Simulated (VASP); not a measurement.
# CuSn (P6_3/mmc) in VASP: a series of runs, part 2 of 2

VASP 6.6.1. The steps go on from the part before.

## 3. Relaxation of cell and atoms, BLYP+D3(BJ)

Contents of INCAR:

```
SYSTEM = CuSn
PREC = Accurate ; ENCUT = 600
EDIFF = 1E-6 ; ISMEAR = -1
SIGMA = 0.1 ; LREAL = .False.
LASPH = .True. ; NELM = 60
ALGO = Normal ; ISIF = 3
LWAVE = .False. ; LCHARG = .False.
GGA = B5 ; ALDAX = 1.0
AGGAX = 1.0 ; AGGAC = 1.0
ALDAC = 0.0 ; IVDW = 12
VDW_S6 = 1.0 ; VDW_S8 = 2.6996
VDW_A1 = 0.4298 ; VDW_A2 = 4.2359
IBRION = 2 ; NSW = 80
EDIFFG = -0.001 ; ISYM = 0
```

Contents of KPOINTS:

```
Automatic mesh
0
Gamma
  4 4 3
  0.5 0.5 0
```

Contents of POSCAR:

```
CuSn
1.0
    4.1900000000      0.0000000000      0.0000000000
   -2.0950000000      3.6286464419      0.0000000000
    0.0000000000      0.0000000000      5.0860000000
Cu Sn
2 2
Direct
    0.0000000000      0.0000000000      0.0000000000
    0.0000000000      0.0000000000      0.5000000000
    0.3333333333      0.6666666667      0.2500000000
    0.6666666667      0.3333333333      0.7500000000
```

Potentials or basis: VASP PAW PBE potentials, release 64 (Cu, Sn_d).

The run is started by

```bash
cat potpaw_PBE.64/Cu/POTCAR potpaw_PBE.64/Sn_d/POTCAR > POTCAR
mpirun -np 1 vasp_std > vasp.out
```

OUTCAR:

```text
SYSTEM = CuSn
   PREC = Accurate
   ENCUT = 600
   EDIFF = 1E-6
   ISMEAR = -1
   LREAL = .False.
   LASPH = .True.
   NELM = 60
   ISIF = 3
   GGA = B5
   IVDW = 12
   IBRION = 2
   NSW = 80
   EDIFFG = -0.001
   ISYM = 0
 IVDW          = 12

 ion  position               nearest neighbor table
   1  0.000  0.000  0.000-   2 2.54   2 2.54   4 2.73   3 2.73   4 2.73   3 2.73   4 2.73   3 2.73

   2  0.000  0.000  0.500-   1 2.54   1 2.54   4 2.73   3 2.73   4 2.73   3 2.73   4 2.73   3 2.73

   3  0.333  0.667  0.250-   1 2.73   2 2.73   1 2.73   2 2.73   1 2.73   2 2.73   4 3.51   4 3.51
                             4 3.51   4 3.51   4 3.51   4 3.51
   4  0.667  0.333  0.750-   1 2.73   2 2.73   1 2.73   2 2.73   1 2.73   2 2.73   3 3.51   3 3.51
                             3 3.51   3 3.51   3 3.51   3 3.51

IMPORTANT INFORMATION: All symmetrisations will be switched off!
NOSYMM: (Re-)initialisation of all symmetry stuff for point group C_1.

----------------------------------------------------------------------------------------

                                     Primitive cell

  volume of cell :      77.3277

  direct lattice vectors                    reciprocal lattice vectors
     4.190000000  0.000000000  0.000000000     0.238663484  0.137792427  0.000000000
    -2.095000000  3.628646442  0.000000000     0.000000000  0.275584854  0.000000000
     0.000000000  0.000000000  5.086000000     0.000000000  0.000000000  0.196618168

  length of vectors
     4.190000000  4.190000000  5.086000000     0.275584854  0.275584854  0.196618168

  position of ions in fractional coordinates (direct lattice)
[... 134 lines left out ...]
------------------------ aborting loop because EDIFF is reached ----------------------------------------

 Edisp (eV)   -4.13216

 E8    (eV) :    -3.1081
[... 111 lines left out ...]
  FREE ENERGIE OF THE ION-ELECTRON SYSTEM (eV)
  ---------------------------------------------------
  free  energy   TOTEN  =       -16.2322190672 eV

  energy  without entropy=      -16.1816246894  energy(sigma->0) =      -16.20692188

[... ionic steps 4 to 24 ...]

--------------------------------------- Ionic step       25  -------------------------------------------

 number of electron      49.9999973 magnetization

------------------------ aborting loop because EDIFF is reached ----------------------------------------
[... 79 lines left out ...]
--------------------------------------- Ionic step       27  -------------------------------------------

 number of electron      49.9999973 magnetization

 Free energy of the ion-electron system (eV)
  ---------------------------------------------------
  ext. energy  EPLUGINS =         0.00000000
  ---------------------------------------------------
  free energy    TOTEN  =       -11.94644623 eV

  energy without entropy =      -11.89575022  energy(sigma->0) =      -11.92109823

 E-fermi :   9.0677     XC(G=0): -10.6340

 val. band max:        8.9499825673   @ k =   0.5000   0.3750   0.0000
 cond. band min:       9.0843133344   @ k =   0.1250   0.5000   0.3333
 fundamental gap:      0.1343307671
 Fermi energy:         9.0676819622

 k-point     1 :       0.1250    0.1250    0.0000
  band No.  band energies     occupation
      1     -12.5679      2.00000
      2     -12.5521      2.00000
      3     -12.5268      2.00000
      4     -12.4998      2.00000
      5     -12.4698      2.00000
      6     -12.4686      2.00000
[... 781 lines left out ...]
     29      13.5778      0.00000
     30      14.6962      0.00000

 [... further k-points ...]

------------------------ aborting loop because EDIFF is reached ----------------------------------------

 Edisp (eV)   -4.28662

 E8    (eV) :    -3.2247
[... 27 lines left out ...]
  FREE ENERGIE OF THE ION-ELECTRON SYSTEM (eV)
  ---------------------------------------------------
  free  energy   TOTEN  =       -16.2330641418 eV

  energy  without entropy=      -16.1823681347  energy(sigma->0) =      -16.20771614

 reached required accuracy - stopping structural energy minimisation
```

CONTCAR:

```text
CuSn
   1.00000000000000
     4.1565255978194271   -0.0000066210295569   -0.0000000624715529
    -2.0782685547675972    3.5996529125767411    0.0000000536794477
    -0.0000000886833284    0.0000000557209673    4.9898983320776971
  Cu              Sn
     2     2
Direct
     0.9999999941514011    0.9999999975235701    0.9999999933750748
     0.0000000101365638    0.9999999955098153    0.4999999909766628
     0.3333333523161838    0.6666666797597239    0.2499988462548264
     0.6666666433958511    0.3333333272068906    0.7500011693934361

  0.00000000E+00  0.00000000E+00  0.00000000E+00
  0.00000000E+00  0.00000000E+00  0.00000000E+00
  0.00000000E+00  0.00000000E+00  0.00000000E+00
  0.00000000E+00  0.00000000E+00  0.00000000E+00
```

Run time: 17 min. Hardware: 1 thread of Intel Xeon 6975P-C (Granite Rapids), shared host; peak memory 0.36 GiB.

Results:

```
Free energy                           : -16.2331 eV
Relaxed volume                        : 18.66 Å³/atom
Relaxed cell                          : a = 4.157 Å, b = 4.157 Å, c = 4.990 Å, α = 90.00°, β = 90.00°, γ = 120.00°
Space group after relaxing (to 0.1 Å) : P6_3/mmc (No. 194)
Energy gained by relaxing             : 6.1 meV/atom
Ionic steps                           : 27
Pressure after relaxing               : 0.0 GPa
Band gap on the k mesh                : zero (bands 25 and 26 overlap by 2.41 eV)
Dispersion energy per atom            : -1.072 eV
```

The path:
| step | energy change (eV) | largest force (eV/Å) | pressure (GPa) | volume (Å³) |
| --- | --- | --- | --- | --- |
| 1 | 0.0000 | 0.0001 | -2.66 | 77.33 |
| 2 | -0.0211 | 0.0000 | 1.07 | 73.79 |
| 3 | -0.0237 | 0.0000 | -0.02 | 74.64 |
| 4 | -0.0237 | 0.0000 | 0.16 | 74.58 |
| 5 | -0.0244 | 0.0000 | 0.09 | 74.58 |
| 6 | -0.0245 | 0.0001 | 0.07 | 74.58 |
| 7 | -0.0245 | 0.0000 | 0.09 | 74.58 |
| 8 | -0.0246 | 0.0001 | -0.08 | 74.70 |
| 9 | -0.0246 | 0.0000 | 0.05 | 74.66 |
| 10 | -0.0246 | 0.0001 | -0.03 | 74.68 |
| 11 | -0.0246 | 0.0000 | -0.01 | 74.67 |
| 12 | -0.0246 | 0.0001 | 0.16 | 74.67 |
| 13 | -0.0245 | 0.0001 | -0.11 | 74.73 |
| 14 | -0.0246 | 0.0000 | -0.03 | 74.71 |
| 15 | -0.0246 | 0.0000 | -0.06 | 74.70 |
| 16 | -0.0246 | 0.0001 | -0.02 | 74.69 |
| 17 | -0.0246 | 0.0001 | -0.02 | 74.68 |
| 18 | -0.0246 | 0.0001 | -0.02 | 74.67 |
| 19 | -0.0246 | 0.0001 | 0.16 | 74.67 |
| 20 | -0.0246 | 0.0000 | -0.13 | 74.67 |
| 21 | -0.0246 | 0.0000 | 0.03 | 74.67 |
| 22 | -0.0246 | 0.0000 | -0.03 | 74.67 |
| 23 | -0.0246 | 0.0000 | -0.01 | 74.67 |
| 24 | -0.0246 | 0.0000 | -0.01 | 74.67 |
| 25 | -0.0246 | 0.0001 | 0.01 | 74.66 |
| 26 | -0.0246 | 0.0002 | -0.02 | 74.66 |
| 27 | -0.0246 | 0.0001 | 0.00 | 74.66 |

Final structure:
```cif
data_structure
_symmetry_space_group_name_H-M 'P 1'
_symmetry_Int_Tables_number 1
_cell_length_a 4.1565
_cell_length_b 4.1565
_cell_length_c 4.9899
_cell_angle_alpha 90.000
_cell_angle_beta 90.000
_cell_angle_gamma 120.000
_cell_volume 74.66
loop_
_atom_site_label
_atom_site_type_symbol
_atom_site_fract_x
_atom_site_fract_y
_atom_site_fract_z
_atom_site_occupancy
Cu1 Cu 0.00000 0.00000 0.00000 1
Cu2 Cu 0.00000 0.00000 0.50000 1
Sn1 Sn 0.33333 0.66667 0.25000 1
Sn2 Sn 0.66667 0.33333 0.75000 1
```

Levels at points of the mesh, in eV from the Fermi level:
```csv
k point,band 22,band 23,band 24,band 25,band 26,band 27,band 28,band 29
"(0.12, 0.12, 0.00)",-3.02,-2.05,-1.51,-1.26,2.09,2.55,3.85,5.09
```

Caveat: the k points lie up to 0.44 Å⁻¹ apart in the final cell, too coarse for converged energies and pressures of a metal; the dispersion term is far too large for a dense solid, which distorts pressure and volume; the PAW data sets were made with another functional, which shifts forces and pressure a little; spin-orbit coupling is left out, which moves the levels of the heavy elements.

## 4. Relaxation of cell and atoms, PBEsol+D3(BJ)

Contents of INCAR:

```
SYSTEM = CuSn
PREC = Accurate
ENCUT = 600
EDIFF = 1E-6
ISMEAR = -1
SIGMA = 0.1
LREAL = .FALSE.
LASPH = .TRUE.
NELM = 80
ALGO = Normal
ISIF = 3
LWAVE = .FALSE.
LCHARG = .FALSE.
GGA = PS
IVDW = 12
IBRION = 2
NSW = 80
EDIFFG = -0.001
ISYM = 0
```

KPOINTS is that of step 3.

POSCAR is that of step 3.

The run is started by

```bash
cat potpaw_PBE.64/Cu/POTCAR potpaw_PBE.64/Sn_d/POTCAR > POTCAR
mpirun -np 1 vasp_std > vasp.out
```

Run time: 11 min. Hardware: 1 thread of Intel Xeon 6975P-C (Granite Rapids), shared host; peak memory 0.37 GiB.

The run converged. Its results:

```
Free energy                           : -19.2025 eV
Relaxed volume                        : 17.62 Å³/atom
Relaxed cell                          : a = 4.092 Å, b = 4.092 Å, c = 4.861 Å, α = 90.00°, β = 90.00°, γ = 120.00°
Space group after relaxing (to 0.1 Å) : P6_3/mmc (No. 194)
Energy gained by relaxing             : 45.3 meV/atom
Ionic steps                           : 16
Pressure after relaxing               : 0.0 GPa
Band gap on the k mesh                : zero (bands 25 and 26 overlap by 2.45 eV)
Dispersion energy per atom            : -0.467 eV
```

The path:
| step | energy change (eV) | largest force (eV/Å) | pressure (GPa) | volume (Å³) |
| --- | --- | --- | --- | --- |
| 1 | 0.0000 | 0.0000 | -7.47 | 77.33 |
| 2 | -0.1389 | 0.0000 | 4.62 | 67.67 |
| 3 | -0.1769 | 0.0001 | 0.07 | 70.47 |
| 4 | -0.1768 | 0.0000 | 0.32 | 70.34 |
| 5 | -0.1807 | 0.0000 | 0.26 | 70.32 |
| 6 | -0.1810 | 0.0001 | 0.26 | 70.31 |
| 7 | -0.1811 | 0.0004 | -0.24 | 70.60 |
| 8 | -0.1811 | 0.0000 | 0.05 | 70.48 |
| 9 | -0.1811 | 0.0000 | -0.05 | 70.50 |
| 10 | -0.1811 | 0.0001 | -0.01 | 70.49 |
| 11 | -0.1811 | 0.0001 | -0.02 | 70.49 |
| 12 | -0.1811 | 0.0001 | 0.06 | 70.47 |
| 13 | -0.1811 | 0.0001 | -0.01 | 70.48 |
| 14 | -0.1811 | 0.0001 | -0.04 | 70.48 |
| 15 | -0.1811 | 0.0001 | 0.01 | 70.47 |
| 16 | -0.1811 | 0.0000 | 0.00 | 70.48 |

Final structure:
```
CELL_PARAMETERS angstrom
4.09163 0.00000 0.00000
-2.04582 3.54346 0.00000
0.00000 0.00000 4.86088
ATOMIC_POSITIONS crystal
Cu 0.00000 0.00000 0.00000
Cu 0.00000 0.00000 0.50000
Sn 0.33333 0.66667 0.25000
Sn 0.66667 0.33333 0.75000
```

Levels at points of the mesh, in eV from the Fermi level:
```csv
k point,band 21,band 22,band 23,band 24,band 25,band 26,band 27,band 28,band 29,band 30
"(0.12, 0.12, 0.00)",-3.06,-3.05,-2.19,-1.49,-1.45,2.15,2.76,4.03,5.29,5.31
```

Caveat: the k points lie up to 0.44 Å⁻¹ apart in the final cell, too coarse for converged energies and pressures of a metal; the PAW data sets were made with another functional, which shifts forces and pressure a little; spin-orbit coupling is left out, which moves the levels of the heavy elements.

## 5. Summary

| level | potentials or basis | gap on the mesh (eV) | pressure (GPa) | relaxed volume (Å³/atom) |
| --- | --- | --- | --- | --- |
| LDA | VASP PAW LDA potentials, release 64 (Cu, Sn_d) | none | 0.0 | 17.81 |
| BLYP+D3(BJ) | VASP PAW PBE potentials, release 64 (Cu, Sn_d) | none | 0.0 | 18.66 |
| PBEsol+D3(BJ) | VASP PAW PBE potentials, release 64 (Cu, Sn_d) | none | 0.0 | 17.62 |

Alike in all rows: task relaxation of cell and atoms; no spin polarisation; cell relaxed; k mesh 4 × 4 × 3, shifted; cutoff (eV) 600; smearing fermi-dirac 0.1 eV.

Caveats: all runs use coarse meshes; spin-orbit coupling is left out, which moves the levels of the heavy elements; the PAW data sets were made with another functional, which shifts forces and pressure a little (at least some runs); the dispersion term is far too large for a dense solid, which distorts pressure and volume (at least some runs).

Total energies depend on the potentials used, so only differences within one code and one set of settings carry meaning.

The gap in the log of VASP goes by the Fermi energy; the results here count the filled bands.